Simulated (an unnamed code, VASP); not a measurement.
# Cross-check of AlPO4 between VASP and the unnamed code, part 2 of 2

One calculation is typed for both programs; each brings its own data sets. How far apart do they land? The cell is taken from a series of runs on this material, whose earlier steps may have relaxed, scaled, displaced or heated it; both programs get it as it stands.

VASP 6.6.1 and the unnamed code.

So far: The starting structure; the unnamed code: dielectric response, LDA.

### 3. VASP: dielectric response, LDA

Level of this step: LDA; plane waves and PAW (Al, P, O) (VASP).

The same cell, functional (in two slightly different forms) and mesh now go to VASP, with its own data sets.

Lines of VASP's logs that name or quote its potential files are left out.

Contents of INCAR:

```
SYSTEM = AlPO4
PREC = Accurate
ENCUT = 520
EDIFF = 1E-08
NELM = 120
ISMEAR = 0
SIGMA = 0.01
LREAL = .FALSE.
ALGO = Normal
GGA = CA
NBANDS = 22
LORBIT = 11
LWAVE = .FALSE.
LCHARG = .FALSE.
ISIF = 2
LEPSILON = .TRUE.
LASPH = .TRUE.
GGA_COMPAT = .FALSE.
EFERMI = MIDGAP
KPAR = 2
```

Contents of POSCAR:

```
AlPO4
1.0
   -2.5103561541      2.5103561541      3.6890807833
    2.5103561541     -2.5103561541      3.6890807833
    2.5103561541      2.5103561541     -3.6890807833
Al P O
1 1 4
Direct
    0.0000000000      0.0000000000      0.0000000000
    0.7500000000      0.2500000000      0.5000000000
    0.9619786300      0.5981117400      0.8249243400
    0.8629457100      0.0380213700      0.6361331100
    0.7731874000      0.1370542900      0.1750756600
    0.4018882600      0.2268126000      0.3638668900
```

Contents of KPOINTS:

```
Automatic mesh
0
Gamma
6 6 6
0 0 0
```

PAW data sets: Al, P and O (LDA family, release 64).

The run is started by

```bash
$ mpirun -np 2 vasp_std
```

Numbers of over 12 decimals in the logs are rounded to 6 here.

What it wrote:

```text
[banner, memory and clock lines left out]
running    2 mpi-ranks, on    1 nodes
 distrk:  each k-point on    1 cores,    2 groups
 distr:  one band on    1 cores,    1 groups

 POSCAR found type information on POSCAR AlP O
 POSCAR found :  3 types and       6 ions
 LDA part: xc-table for (Slater(with rela. corr.)+CA(PZ))
 , standard interpolation
 POSCAR, INCAR and KPOINTS ok, starting setup
 FFT: planning ... GRIDC
 FFT: planning ... GRID_SOFT
 FFT: planning ... GRID
 WAVECAR not read
 entering main loop
       N       E                     dE             d eps       ncg     rms          rms(c)
DAV:   1     0.201596736279E+03    0.20160E+03   -0.16033E+04  1584   0.128E+03
DAV:   2    -0.415243473925E+02   -0.24312E+03   -0.23422E+03  2186   0.302E+02
DAV:   3    -0.557746066428E+02   -0.14250E+02   -0.14201E+02  2010   0.801E+01
DAV:   4    -0.559346175375E+02   -0.16001E+00   -0.15987E+00  1986   0.959E+00
DAV:   5    -0.559374021499E+02   -0.27846E-02   -0.27838E-02  1980   0.124E+00    0.256E+01
DAV:   6    -0.494038087094E+02    0.65336E+01   -0.25510E+01  1920   0.326E+01    0.122E+01
DAV:   7    -0.493183876650E+02    0.85421E-01   -0.84689E-01  1842   0.576E+00    0.403E+00
DAV:   8    -0.492620681264E+02    0.56320E-01   -0.48025E-02  1992   0.185E+00    0.117E+00
DAV:   9    -0.492558872447E+02    0.61809E-02   -0.11452E-02  1974   0.833E-01    0.217E-01
DAV:  10    -0.492564599508E+02   -0.57271E-03   -0.61234E-04  1968   0.170E-01    0.120E-01
DAV:  11    -0.492566777677E+02   -0.21782E-03   -0.19264E-04  1896   0.104E-01    0.259E-02
DAV:  12    -0.492566768613E+02    0.90639E-06   -0.16237E-05  2004   0.290E-02    0.882E-03
DAV:  13    -0.492566808297E+02   -0.39683E-05   -0.26817E-06  1956   0.979E-03    0.619E-03
DAV:  14    -0.492566810684E+02   -0.23869E-06   -0.19218E-07  2010   0.295E-03    0.132E-03
DAV:  15    -0.492566810747E+02   -0.62978E-08   -0.82815E-08  1992   0.199E-03
   1 F= -.49256681E+02 E0= -.49256681E+02  d E =0.000000E+00
 Linear response reoptimize wavefunctions to high precision
DAV:   1    -0.492566810737E+02    0.93769E-09   -0.10041E-08  2004   0.751E-04
DAV:   2    -0.492566810738E+02   -0.35470E-10   -0.22827E-10  1392   0.108E-04
 Linear response G [H, r] |phi>, progress :
  Direction:   1
       N       E                     dE             d eps       ncg     rms
RMM:   1    -0.121929794923E+03   -0.12193E+03    0.11406E+02  3591   0.976E+01
RMM:   2    -0.114642148569E+03    0.72876E+01   -0.91838E+00  2783   0.197E+01
RMM:   3    -0.114750193818E+03   -0.10805E+00   -0.20731E-01  2921   0.266E+00
RMM:   4    -0.114754733968E+03   -0.45401E-02   -0.51769E-03  3002   0.427E-01
RMM:   5    -0.114754866449E+03   -0.13248E-03   -0.18961E-04  3012   0.871E-02
RMM:   6    -0.114754884281E+03   -0.17832E-04    0.75218E-06  3017   0.193E-02
RMM:   7    -0.114754886527E+03   -0.22455E-05   -0.66890E-07  3022   0.713E-03
RMM:   8    -0.114754887394E+03   -0.86772E-06   -0.80484E-06  2992   0.459E-03
RMM:   9    -0.114754887554E+03   -0.16007E-06   -0.83298E-06  2738   0.414E-03
RMM:  10    -0.114754887635E+03   -0.80284E-07   -0.64856E-06  2564   0.406E-03
RMM:  11    -0.114754887678E+03   -0.43492E-07   -0.24886E-05  2515   0.406E-03
RMM:  12    -0.114754887721E+03   -0.42856E-07   -0.25286E-05  2473   0.407E-03
 Linear response G [H, r] |phi>, progress :
  Direction:   2
       N       E                     dE             d eps       ncg     rms
RMM:   1    -0.121984128296E+03   -0.12198E+03    0.11271E+02  3602   0.976E+01
RMM:   2    -0.114823666596E+03    0.71605E+01   -0.91265E+00  2767   0.196E+01
RMM:   3    -0.114932595588E+03   -0.10893E+00   -0.21520E-01  2899   0.266E+00
RMM:   4    -0.114937133971E+03   -0.45384E-02   -0.56672E-03  3001   0.426E-01
RMM:   5    -0.114937229564E+03   -0.95593E-04   -0.32680E-04  3009   0.864E-02
RMM:   6    -0.114937237515E+03   -0.79509E-05   -0.23186E-05  3020   0.192E-02
RMM:   7    -0.114937238275E+03   -0.76058E-06   -0.16759E-05  3022   0.709E-03
RMM:   8    -0.114937238556E+03   -0.28045E-06   -0.18485E-05  2993   0.460E-03
RMM:   9    -0.114937238629E+03   -0.73181E-07   -0.19082E-05  2742   0.416E-03
RMM:  10    -0.114937238659E+03   -0.29701E-07   -0.18689E-05  2566   0.409E-03
RMM:  11    -0.114937238615E+03    0.43574E-07   -0.19674E-05  2514   0.408E-03
RMM:  12    -0.114937238621E+03   -0.56836E-08    0.11810E-05  2489   0.410E-03
 Linear response G [H, r] |phi>, progress :
  Direction:   3
       N       E                     dE             d eps       ncg     rms
RMM:   1    -0.122173600017E+03   -0.12217E+03    0.11195E+02  3610   0.975E+01
RMM:   2    -0.114759101546E+03    0.74145E+01   -0.88597E+00  2775   0.198E+01
RMM:   3    -0.114859071182E+03   -0.99970E-01   -0.19525E-01  2925   0.259E+00
RMM:   4    -0.114862978847E+03   -0.39077E-02   -0.49775E-03  2981   0.407E-01
RMM:   5    -0.114863077441E+03   -0.98594E-04   -0.30467E-04  2997   0.830E-02
RMM:   6    -0.114863082996E+03   -0.55555E-05   -0.25863E-05  3007   0.188E-02
RMM:   7    -0.114863082922E+03    0.74018E-07   -0.11583E-05  3020   0.707E-03
RMM:   8    -0.114863082880E+03    0.42784E-07   -0.10133E-05  2981   0.466E-03
RMM:   9    -0.114863082870E+03    0.95355E-08   -0.91857E-06  2726   0.422E-03
RMM:  10    -0.114863082862E+03    0.79772E-08   -0.69167E-06  2553   0.415E-03
[...]
Linear response to external field (no local field effect), progress :
  Direction:   2
       N       E                     dE             d eps       ncg     rms          rms(c)
RMM:   1    -0.335875452435E+00   -0.33588E+00   -0.88527E-01  2913   0.296E+00
RMM:   2    -0.338984112157E+00   -0.31087E-02   -0.99432E-03  2840   0.527E-01
RMM:   3    -0.339105888503E+00   -0.12178E-03   -0.20604E-04  2936   0.723E-02
RMM:   4    -0.339110678909E+00   -0.47904E-05   -0.83792E-06  2983   0.131E-02
RMM:   5    -0.339110877442E+00   -0.19853E-06   -0.49923E-07  2989   0.290E-03
RMM:   6    -0.339110889534E+00   -0.12092E-07   -0.73820E-08  2734   0.763E-04
RMM:   7    -0.339110890328E+00   -0.79385E-09   -0.53416E-08  2344   0.351E-04
 change of polarisation eV/A/(eV/A) component  2 :     0.022     0.678    -0.041
 dielectric tensor                  component  2 :     0.043     2.320    -0.080
 Linear response to external field (no local field effect), progress :
  Direction:   3
       N       E                     dE             d eps       ncg     rms          rms(c)
RMM:   1    -0.329797526552E+00   -0.32980E+00   -0.85330E-01  2911   0.294E+00
RMM:   2    -0.332930247948E+00   -0.31327E-02   -0.96091E-03  2877   0.525E-01
RMM:   3    -0.333057561604E+00   -0.12731E-03   -0.20553E-04  2941   0.720E-02
RMM:   4    -0.333062520737E+00   -0.49591E-05   -0.89497E-06  2960   0.131E-02
RMM:   5    -0.333062731128E+00   -0.21039E-06   -0.55114E-07  2972   0.294E-03
RMM:   6    -0.333062743459E+00   -0.12331E-07   -0.81052E-08  2710   0.766E-04
RMM:   7    -0.333062744246E+00   -0.78649E-09   -0.52077E-08  2305   0.343E-04
 change of polarisation eV/A/(eV/A) component  3 :    -0.037    -0.041     0.666
 dielectric tensor                  component  3 :    -0.072    -0.080     2.296
 Linear response to external field, progress :
  Direction:   1
       N       E                     dE             d eps       ncg     rms          rms(c)
RMM:   1    -0.334414360243E+00   -0.33441E+00   -0.87750E-01  9096   0.296E+00
RMM:   2    -0.337319257055E+00   -0.29049E-02   -0.98824E-03  8905   0.524E-01    0.118E+00
RMM:   3    -0.308296309160E+00    0.29023E-01   -0.57598E-02  9270   0.133E+00    0.586E-01
RMM:   4    -0.308560342604E+00   -0.26403E-03   -0.76044E-03  8977   0.543E-01    0.262E-01
RMM:   5    -0.316961168217E+00   -0.84008E-02   -0.49644E-03  9375   0.410E-01    0.536E-02
RMM:   6    -0.318717359271E+00   -0.17562E-02    0.19581E-04  9280   0.102E-01    0.281E-02
RMM:   7    -0.318895827950E+00   -0.17847E-03   -0.30356E-04  9351   0.475E-02    0.578E-03
RMM:   8    -0.318951026591E+00   -0.55199E-04   -0.63650E-05  9332   0.941E-03    0.288E-03
RMM:   9    -0.318960421899E+00   -0.93953E-05    0.56514E-06  9368   0.298E-03    0.110E-03
RMM:  10    -0.318955311751E+00    0.51101E-05    0.37918E-06  9371   0.939E-04    0.352E-04
RMM:  11    -0.318957788084E+00   -0.24763E-05    0.43292E-06  9382   0.728E-04    0.114E-04
RMM:  12    -0.318958771721E+00   -0.98364E-06    0.98397E-07  7946   0.275E-04    0.761E-05
RMM:  13    -0.318958356373E+00    0.41535E-06   -0.75851E-08  7406   0.253E-04    0.124E-05
RMM:  14    -0.318958296754E+00    0.59619E-07    0.36188E-07  6034   0.235E-04    0.452E-06
 change of polarisation eV/A/(eV/A) component  1 :     0.593    -0.000    -0.000
 dielectric tensor                  component  1 :     2.153    -0.000    -0.000
 Linear response to external field, progress :
  Direction:   2
       N       E                     dE             d eps       ncg     rms          rms(c)
RMM:   1    -0.334414522737E+00   -0.33441E+00   -0.87750E-01  9096   0.296E+00
RMM:   2    -0.337319253547E+00   -0.29047E-02   -0.98913E-03  8910   0.524E-01    0.118E+00
RMM:   3    -0.310305880233E+00    0.27013E-01   -0.77713E-02  9267   0.133E+00    0.586E-01
RMM:   4    -0.308823225660E+00    0.14827E-02   -0.10236E-02  8975   0.543E-01    0.262E-01
RMM:   5    -0.317145286640E+00   -0.83221E-02   -0.68092E-03  9378   0.410E-01    0.536E-02
RMM:   6    -0.318834076866E+00   -0.16888E-02   -0.96600E-04  9278   0.102E-01    0.281E-02
RMM:   7    -0.318850827200E+00   -0.16750E-04    0.14626E-04  9352   0.475E-02    0.577E-03
RMM:   8    -0.318938889394E+00   -0.88062E-04    0.57427E-05  9331   0.941E-03    0.288E-03
RMM:   9    -0.318961402828E+00   -0.22513E-04   -0.36085E-06  9367   0.299E-03    0.109E-03
RMM:  10    -0.318955909322E+00    0.54935E-05   -0.25644E-06  9366   0.935E-04    0.354E-04
RMM:  11    -0.318958559254E+00   -0.26499E-05   -0.34645E-06  9383   0.731E-04    0.114E-04
RMM:  12    -0.318958848169E+00   -0.28892E-06   -0.90544E-08  7935   0.274E-04    0.754E-05
RMM:  13    -0.318958204724E+00    0.64344E-06    0.94924E-07  7381   0.251E-04    0.126E-05
RMM:  14    -0.318958198228E+00    0.64969E-08    0.27938E-07  6083   0.235E-04    0.444E-06
 change of polarisation eV/A/(eV/A) component  2 :     0.000     0.593    -0.000
 dielectric tensor                  component  2 :     0.000     2.153    -0.000
 Linear response to external field, progress :
  Direction:   3
       N       E                     dE             d eps       ncg     rms          rms(c)
RMM:   1    -0.329797157011E+00   -0.32980E+00   -0.85330E-01  5501   0.294E+00
RMM:   2    -0.332930095809E+00   -0.31329E-02   -0.96048E-03  5433   0.525E-01    0.112E+00
RMM:   3    -0.310412705252E+00    0.22517E-01   -0.36312E-02  5609   0.104E+00    0.579E-01
RMM:   4    -0.311437027442E+00   -0.10243E-02   -0.66271E-03  5435   0.544E-01    0.217E-01
RMM:   5    -0.319382099517E+00   -0.79451E-02   -0.32201E-03  5663   0.324E-01    0.495E-02
RMM:   6    -0.321054732886E+00   -0.16726E-02   -0.21587E-04  5581   0.806E-02    0.160E-02
RMM:   7    -0.321174684834E+00   -0.11995E-03   -0.39111E-06  5582   0.238E-02    0.606E-03
RMM:   8    -0.321233042420E+00   -0.58358E-04   -0.87598E-07  5626   0.109E-02    0.302E-03
RMM:   9    -0.321257301141E+00   -0.24259E-04    0.12519E-06  5671   0.512E-03    0.631E-04
RMM:  10    -0.321248178484E+00    0.91227E-05    0.21788E-06  5483   0.122E-03    0.229E-04
RMM:  11    -0.321247405465E+00    0.77302E-06    0.21287E-06  5693   0.583E-04    0.100E-04
RMM:  12    -0.321247005291E+00    0.40017E-06    0.23074E-06  4768   0.283E-04    0.111E-05
RMM:  13    -0.321246931095E+00    0.74197E-07    0.22086E-06  3268   0.214E-04    0.469E-06
 change of polarisation eV/A/(eV/A) component  3 :    -0.034    -0.016     0.597
 dielectric tensor                  component  3 :    -0.067    -0.031     2.161
 Born effective charges drift removed
```

From OUTCAR (step 3):

```text
ion  position               nearest neighbor table
   1  0.000  0.000  0.000-   4 1.73   3 1.73   6 1.73   5 1.73   2 3.12   2 3.12   2 3.12   2 3.12

  LATTYP: Found a body centered tetragonal cell.
 ALAT       =     5.0207123082
 C/A-ratio  =     1.4695447804

 Subroutine GETGRP returns: Found  4 space group operations
 (whereof  4 operations were pure point group operations)

The static configuration has the point symmetry S_4 .

 Found     36 irreducible k-points:

   k-points           NKPTS =     36   k-points in BZ     NKDIM =     36   number of bands    NBANDS=     22

   dimension x,y,z NGX =    40 NGY =   40 NGZ =   40
   dimension x,y,z NGXF=    80 NGYF=   80 NGZF=   80

   ENCUT  =  520.0 eV  38.22 Ry    6.18 a.u.   9.52  9.52  9.52*2*pi/ulx,y,z

   NELECT =      32.0000    total number of electrons

 k-points in reciprocal lattice and weights: Automatic mesh
   0.00000000  0.00000000  0.00000000       0.005
   0.16666667  0.00000000  0.00000000       0.037
   0.33333333  0.00000000  0.00000000       0.037
   0.50000000  0.00000000 -0.00000000       0.019
   0.16666667  0.16666667 -0.00000000       0.037
   0.33333333  0.16666667  0.00000000       0.037
  -0.16666667 -0.33333333  0.00000000       0.037
   0.50000000  0.16666667 -0.00000000       0.037
  -0.16666667  0.50000000 -0.00000000       0.037
[...]
-0.33333333 -0.33333333  0.33333333       0.009
   0.50000000  0.50000000  0.50000000       0.005

 average (electrostatic) potential at core
       1 -76.3644       2 -90.3602       3 -75.3421       4 -75.3421       5 -75.3421
       6 -75.3421

  Total       -0.5586877     -0.5586877     -0.5458735     -0.0000000      0.0000000      0.0000000
  in kB       -9.6256668     -9.6256668     -9.4048914     -0.0000001      0.0000000      0.0000000
  external PRESSURE =      -9.5520750 kB  Pullay stress =       0.0000000 kB

  energy-cutoff  :      520.00
  volume of cell :       92.99
      direct lattice vectors                 reciprocal lattice vectors
    -2.510356154  2.510356154  3.689080783     0.000000000  0.199174926  0.135535118
     2.510356154 -2.510356154  3.689080783     0.199174926  0.000000000  0.135535118
     2.510356154  2.510356154 -3.689080783     0.199174926  0.199174926  0.000000000

 POSITION                                       TOTAL-FORCE (eV/Angst)
 -----------------------------------------------------------------------------------
      0.00000      0.00000      0.00000         0.000000     -0.000000     -0.000000
      0.00000      2.51036      1.84454         0.000000     -0.000000     -0.000000
      1.15742      2.98429      2.71209         0.070047     -0.052540      0.045416
     -0.47393      3.66777      0.97699         0.052540      0.070047     -0.045416
     -1.15742      2.03642      2.71209        -0.070047      0.052540      0.045416
      0.47393      1.35294      0.97699        -0.052540     -0.070047     -0.045416
 -----------------------------------------------------------------------------------
    total drift:                                0.000001      0.000001      0.000001

 MACROSCOPIC STATIC DIELECTRIC TENSOR (including local field effects in DFT)
 ------------------------------------------------------
           2.153118     0.000000     0.000000
          -0.000000     2.153118     0.000000
           0.000000    -0.000000     2.161403
 ------------------------------------------------------

 PIEZOELECTRIC TENSOR (including local field effects)  for field in x, y, z        (C/m^2)
          XX          YY          ZZ          XY          YZ          ZX
  --------------------------------------------------------------------------------
  x     0.00000     0.00000     0.00000     0.00000    -0.17235    -0.04377
  y     0.00000    -0.00000     0.00000     0.00000     0.04377    -0.17235
  z    -0.03931     0.03931     0.00000    -0.24286     0.00000     0.00000

 BORN EFFECTIVE CHARGES (including local field effects) (in |e|, cummulative output)
 ---------------------------------------------------------------------------------
 ion    1
    1     2.79971    -0.31905     0.00000
    2     0.31905     2.79971     0.00000
    3    -0.00000     0.00000     2.86707
 ion    2
    1     3.49583     0.34560     0.00000
    2    -0.34560     3.49583    -0.00000
    3     0.00000     0.00000     3.54330
 ion    3
    1    -2.11228    -0.11839    -0.84902
    2    -0.10512    -1.03549    -0.07931
    3    -0.83342    -0.07789    -1.60259
 ion    4
    1    -1.03549     0.10512    -0.07931
    2     0.11839    -2.11228     0.84902
    3    -0.07789     0.83342    -1.60259
 ion    5
    1    -2.11228    -0.11839     0.84902
    2    -0.10512    -1.03549     0.07931
    3     0.83342     0.07789    -1.60259
 ion    6
    1    -1.03549     0.10512     0.07931
    2     0.11839    -2.11228    -0.84902
    3     0.07789    -0.83342    -1.60259
```

The gap is read on the k-mesh alone, so it is an upper bound where the band edges lie off the mesh. Energies printed during the response cycles are not total energies of the cell.

### 4. Comparison

Known differences besides the potentials themselves: the two LDA forms differ slightly; fixed occupations in the unnamed code, narrow Gaussian smearing in VASP; the cutoff is 420 eV in the unnamed code and 520 eV in VASP; VASP's log shows a relativistic correction to its local exchange, the unnamed code's none. Total energies have different zeros and are not compared.

Compared:

```
                                     quantity  unnamed  VASP  difference
                                        ε∞ xx    2.16   2.15     +0.31 %
                                        ε∞ yy    2.16   2.15     +0.31 %
                                        ε∞ zz    2.17   2.16     +0.33 %
Born charge of Al1 (mean of the diagonal) (e)    2.84   2.82       +0.02
 Born charge of P2 (mean of the diagonal) (e)    3.55   3.51       +0.04
 Born charge of O3 (mean of the diagonal) (e)   -1.60  -1.58       -0.01
```

### 5. Results

| Quantity | Value |
| --- | --- |
| difference in ε∞ zz (dielectric response, LDA) | 0.33 % |

**Reading.** The difference in ε∞ zz is 0.33 % (dielectric response, LDA), within the 5 % picked in this series as the mark of a large difference. How closely two codes agree says nothing of how well the functional describes the real material.

[Lines on the potential files, build, host, timing and source positions are cut from VASP's logs without a mark.]

[Logs are printed without paths, hosts, clocks, repeated set-up lines and the standing remarks that a program may print on its own settings, such as how far it seeks lower states.]

[Hosts, paths, dates, database ids (printed as entryN), source tags and the programs' standing remarks are cut or masked in the printed files.]

[VASP runs that did not converge can be left out without a line of their own.]
